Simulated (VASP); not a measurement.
A run of VASP 6.6.1:

The input INCAR:

```
ALGO = Normal ; EDIFF = 1E-6
ENCUT = 520 ; GGA = PE
ISIF = 2 ; ISMEAR = 0
ISYM = 0 ; LASPH = T
LCHARG = T ; LELF = T
LREAL = Auto ; LVHAR = T
LWAVE = F ; NBANDS = 66
NELM = 100 ; PREC = Accurate
SIGMA = 0.1
```

File KPOINTS:

```
Automatic mesh
0
Gamma
  2 2 2
  0.5 0.5 0.5
```

The input POSCAR:

```
MgCdS2
1.0
    0.0000000000     -7.6153520000      0.0000000000
    7.6153520000      0.0000000000      0.0000000000
   -3.8076760000      3.8076760000      5.3857040000
Mg Cd S
4 4 8
Direct
    0.5000000000      0.5000000000      0.5000000000
    0.0000000000      0.5000000000      0.5000000000
    0.5000000000      0.0000000000      0.5000000000
    0.0000000000      0.0000000000      0.5000000000
    0.5000000000      0.0000000000      0.0000000000
    0.0000000000      0.0000000000      0.0000000000
    0.5000000000      0.5000000000      0.0000000000
    0.0000000000      0.5000000000      0.0000000000
    0.7500000000      0.2500000000      0.5000000000
    0.2500000000      0.2500000000      0.5000000000
    0.7500000000      0.7500000000      0.5000000000
    0.2500000000      0.7500000000      0.5000000000
    0.2500000000      0.2500000000      0.0000000000
    0.7500000000      0.2500000000      0.0000000000
    0.2500000000      0.7500000000      0.0000000000
    0.7500000000      0.7500000000      0.0000000000
```

Potentials or basis: VASP PAW PBE potentials, release 64 (Mg, Cd, S).

The run is started by

```console
$ cat potpaw_PBE.64/Mg/POTCAR potpaw_PBE.64/Cd/POTCAR potpaw_PBE.64/S/POTCAR > POTCAR
$ mpirun -np 1 vasp_std > vasp.out
```

Hardware: 1 thread of Intel(R) Xeon(R) 6975P-C (Granite Rapids) (shared host).

Task: How long does it take, and how much memory?

Result: Wall time 2.7 min on 1 thread of Intel(R) Xeon(R) 6975P-C (Granite Rapids), with other jobs on the host, peak memory 0.52 GiB. Counts: scf iterations 14, k points 8.
